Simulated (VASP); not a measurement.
# BaScO3 (Pm-3m) in VASP: further runs, part 2 of 2

VASP 6.6.1. Earlier steps stand in the parts before.

### 5 Relaxation of cell and atoms, PBEsol, target pressure 10 GPa, at which the enthalpy is minimised

The input, INCAR:

```
SYSTEM = BaScO3
PREC = Accurate ; ENCUT = 600
EDIFF = 1E-6 ; ISMEAR = -1
SIGMA = 0.1 ; LREAL = .FALSE.
LASPH = .TRUE. ; NELM = 80
ALGO = Normal ; ISIF = 3
LWAVE = .FALSE. ; LCHARG = .FALSE.
GGA = PS ; IBRION = 2
NSW = 100 ; EDIFFG = -0.05
PSTRESS = 100.0
```

The input, KPOINTS:

```
Automatic mesh
0
G
  6 6 6
  0 0 0
```

The input, POSCAR:

```
BaScO3
1.0
    4.2196970000      0.0000000000      0.0000000000
    0.0000000000      4.2196970000      0.0000000000
    0.0000000000      0.0000000000      4.2196970000
Ba Sc O
1 1 3
Direct
    0.0000000000      0.0000000000      0.0000000000
    0.5000000000      0.5000000000      0.5000000000
    0.5000000000      0.5000000000      0.0000000000
    0.5000000000      0.0000000000      0.5000000000
    0.0000000000      0.5000000000      0.5000000000
```

Potentials or basis: VASP PAW PBE potentials, release 64 (Ba_sv, Sc_sv, O).

Command:

```bash
cat potpaw_PBE.64/Ba_sv/POTCAR potpaw_PBE.64/Sc_sv/POTCAR potpaw_PBE.64/O/POTCAR > POTCAR
mpirun -np 1 vasp_std > vasp.out
```

OUTCAR:

```text
SYSTEM = BaScO3
   PREC = Accurate
   ENCUT = 600
   EDIFF = 1E-6
   ISMEAR = -1
   LREAL = .FALSE.
   LASPH = .TRUE.
   NELM = 80
   ISIF = 3
   GGA = PS
   IBRION = 2
   NSW = 100
   EDIFFG = -0.05
   PSTRESS = 100.0

 ion  position               nearest neighbor table
   1  0.000  0.000  0.000-   3 2.98   4 2.98   5 2.98   4 2.98   5 2.98   3 2.98   5 2.98   5 2.98
                             3 2.98   4 2.98   4 2.98   3 2.98   2 3.65   2 3.65   2 3.65   2 3.65
   2  0.500  0.500  0.500-   3 2.11   4 2.11   5 2.11   3 2.11   4 2.11   5 2.11   1 3.65   1 3.65
                             1 3.65   1 3.65   1 3.65   1 3.65   1 3.65   1 3.65
   3  0.500  0.500  0.000-   2 2.11   2 2.11   1 2.98   1 2.98   1 2.98   1 2.98
   4  0.500  0.000  0.500-   2 2.11   2 2.11   1 2.98   1 2.98   1 2.98   1 2.98
   5  0.000  0.500  0.500-   2 2.11   2 2.11   1 2.98   1 2.98   1 2.98   1 2.98

  LATTYP: Found a simple cubic cell.
 ALAT       =     4.2196970000

  Lattice vectors:

 A1 = (   4.2196970000,   0.0000000000,   0.0000000000)
 A2 = (   0.0000000000,   4.2196970000,   0.0000000000)
 A3 = (   0.0000000000,   0.0000000000,   4.2196970000)

Analysis of symmetry for initial positions (statically):
=====================================================================
 Subroutine PRICEL returns:
 Original cell was already a primitive cell.

 Routine SETGRP: Setting up the symmetry group for a
 simple cubic supercell.

 Subroutine GETGRP returns: Found 48 space group operations
 (whereof 48 operations were pure point group operations)
 out of a pool of 48 trial point group operations.

The static configuration has the point symmetry O_h .

Analysis of symmetry for dynamics (positions and initial velocities):
=====================================================================
 Subroutine PRICEL returns:
 Original cell was already a primitive cell.

 Routine SETGRP: Setting up the symmetry group for a
 simple cubic supercell.

 Subroutine GETGRP returns: Found 48 space group operations
 (whereof 48 operations were pure point group operations)
 out of a pool of 48 trial point group operations.

The dynamic configuration has the point symmetry O_h .

[... 107 lines left out ...]
   POTIM  = 0.5000    time-step for ionic-motion
   TEBEG  =    0.0;   TEEND  =   0.0 temperature during run
   PSTRESS=  100.0 pullay stress
   NELECT =      39.0000    total number of electrons
   NUPDOWN=      -1.0000    fix difference up-down
   EMIN   =  10.00;   EMAX   =-10.00  energy-range for DOS
   EFERMI =   0.00;   METHOD = LEGACY
   ISMEAR =    -1;   SIGMA  =   0.10  broadening in eV -4-tet -1-fermi 0-gaus
   EFERMI_NEDOS =   21; number of points for ismear=-14 and -15
   IALGO  =     38    algorithm
   IMIX   =      4    mixing-type and parameters
     AMIX     =   0.40;   BMIX     =  1.00
     AMIX_MAG =   1.60;   BMIX_MAG =  1.00
  volume/ion in A,a.u.               =      15.03       101.41
  Fermi-wavevector in a.u.,A,eV,Ry     =   1.315674  2.486264 23.551674  1.730999
  Thomas-Fermi vector in A             =   2.445840
   LORBIT       =      0    0 simple, 1 ext, 2 COOP (PROOUT), +10 PAW based schemes
   GGA     = PS    functional components
   LHFCALC =     F    Hartree Fock is set to
   AEXX    =    0.0000 exact exchange contribution
   IVDW    =     0    specifies the selected vdW correction
   LEPSILON=     F    determine dielectric tensor
   LRPA    =     F    only Hartree local field effects (RPA)
 conjugate gradient relaxation of ions
 non-spin polarized calculation
  energy-cutoff  :      600.00
  volume of cell :       75.14
 maximum number of plane-waves:      2522
 NGX is ok and might be reduce to    36
   NGX = 17   NGY = 17   NGZ = 17

--------------------------------------- Ionic step        1  -------------------------------------------

 number of electron      39.0000020 magnetization

 Free energy of the ion-electron system (eV)
  ---------------------------------------------------
  ext. energy  EPLUGINS =         0.00000000
  ---------------------------------------------------
  free energy    TOTEN  =       -38.61219196 eV

  energy without entropy =      -38.45704096  energy(sigma->0) =      -38.53461646

------------------------ aborting loop because EDIFF is reached ----------------------------------------

  FORCE on cell =-STRESS in cart. coord.  units (eV):
  Direction    XX          YY          ZZ          XY          YZ          ZX
  --------------------------------------------------------------------------------------
  -------------------------------------------------------------------------------------
  Total       -2.3520929     -2.3520929     -2.3520929     -0.0000000     -0.0000000      0.0000000
  in kB      -50.1558110    -50.1558110    -50.1558110     -0.0000000     -0.0000000      0.0000000
  external PRESSURE =    -150.1558110 kB  Pullay stress =     100.0000000 kB
[... 69 lines left out ...]
--------------------------------------- Ionic step        3  -------------------------------------------

 number of electron      38.9999995 magnetization

 Free energy of the ion-electron system (eV)
  ---------------------------------------------------
  ext. energy  EPLUGINS =         0.00000000
  ---------------------------------------------------
  free energy    TOTEN  =       -38.53241342 eV

  energy without entropy =      -38.38175231  energy(sigma->0) =      -38.45708286

 E-fermi :   2.1432     XC(G=0): -11.2275

 val. band max:        2.1261601882   @ k =   0.3333   0.0000   0.0000
 cond. band min:       2.1438737925   @ k =   0.5000   0.3333   0.1667
 fundamental gap:      0.0177136043
 Fermi energy:         2.1432427711

 k-point     1 :       0.0000    0.0000    0.0000
  band No.  band energies     occupation
      1     -43.6673      2.00000
      2     -22.5721      2.00000
      3     -22.5721      2.00000
      4     -22.5721      2.00000
      5     -22.4951      2.00000
      6     -14.0528      2.00000
[... 545 lines left out ...]
  energy  without entropy=      -38.3817523072  energy(sigma->0) =      -38.45708286

  enthalpy is  TOTEN    =       -34.3335047794 eV   P V=        4.1989086378

 reached required accuracy - stopping structural energy minimisation
```

OSZICAR:

```text
N       E                     dE             d eps       ncg     rms          rms(c)
DAV:   1     0.549369646630E+03    0.54937E+03   -0.21241E+04   920   0.192E+03
DAV:   2     0.291484285132E+02   -0.52022E+03   -0.51426E+03  1108   0.528E+02
DAV:   3    -0.414116679832E+02   -0.70560E+02   -0.70240E+02  1433   0.180E+02
[... 30 lines left out ...]
DAV:   5    -0.385316601415E+02   -0.35552E-03   -0.18546E-02  1597   0.880E-01    0.213E-01
DAV:   6    -0.385324072587E+02   -0.74712E-03   -0.23333E-03  1369   0.363E-01    0.746E-02
DAV:   7    -0.385324110200E+02   -0.37613E-05   -0.31516E-04  1390   0.117E-01    0.132E-02
DAV:   8    -0.385324130929E+02   -0.20729E-05   -0.18374E-05  1318   0.341E-02    0.558E-03
DAV:   9    -0.385324134172E+02   -0.32428E-06   -0.36127E-06  1031   0.143E-02
   3 F= -.34333505E+02 E0= -.34258174E+02  d E =-.410885E+00
```

Run time: 3.2 min. Hardware: 1 thread of Intel Xeon 8259CL, shared host; peak memory 0.24 GiB.

Results:

```
Free energy                                                : -38.5324 eV
Relaxed volume                                             : 13.45 Å³/atom
Relaxed cell                                               : a = 4.067 Å, b = 4.067 Å, c = 4.067 Å, α = 90.00°, β = 90.00°, γ = 90.00°
Space group after relaxing (to 0.1 Å)                      : Pm-3m (No. 221)
Energy change on relaxing (the run minimises the enthalpy) : +16.0 meV/atom
Ionic steps                                                : 3
Pressure after relaxing                                    : 9.7 GPa
Band gap on the k mesh                                     : zero (an odd number of electrons rules out a gap without spin polarisation)
```

The path:
```
step  energy change (eV)  largest force (eV/Å)  pressure (GPa)  volume (Å³)
   1              0.0000                0.0000           -5.02        75.14
   2              0.8488                0.0000           30.22        60.84
   3              0.0798                0.0000            9.71        67.27
```

Final structure:
```
CELL_PARAMETERS angstrom
4.06708 0.00000 0.00000
0.00000 4.06708 0.00000
0.00000 0.00000 4.06708
ATOMIC_POSITIONS crystal
Ba 0.00000 0.00000 0.00000
Sc 0.50000 0.50000 0.50000
O 0.50000 0.50000 0.00000
O 0.50000 0.00000 0.50000
O 0.00000 0.50000 0.50000
```

Caveat: the cell is relaxed towards a set pressure, so the run minimises the enthalpy, not the energy; the PAW data sets were made with another functional, which shifts forces and pressure a little; spin-orbit coupling is left out, which moves the levels of the heavy elements; an odd number of electrons without spin polarisation forces a metal; a magnetic or distorted state may lie lower.

### 6 Overview

```tsv
cell	gap on the mesh (eV)	pressure (GPa)
relaxed	none	0.0
relaxed to 2 GPa	none	2.0
relaxed to 5 GPa	none	4.9
relaxed to 10 GPa	none	9.7
```

Alike in all rows: task relaxation of cell and atoms; level PBEsol; potentials or basis VASP PAW PBE potentials, release 64 (Ba_sv, Sc_sv, O); no spin polarisation; k mesh 6 × 6 × 6; cutoff (eV) 600; smearing fermi-dirac 0.1 eV.

Caveats: the PAW data sets were made with another functional, which shifts forces and pressure a little; spin-orbit coupling is left out, which moves the levels of the heavy elements; an odd number of electrons without spin polarisation forces a metal; a magnetic or distorted state may lie lower; the cell is relaxed towards a set pressure, so the run minimises the enthalpy, not the energy (at least some runs).

Total energies depend on the potentials used, so only differences within one code and one set of settings carry meaning.
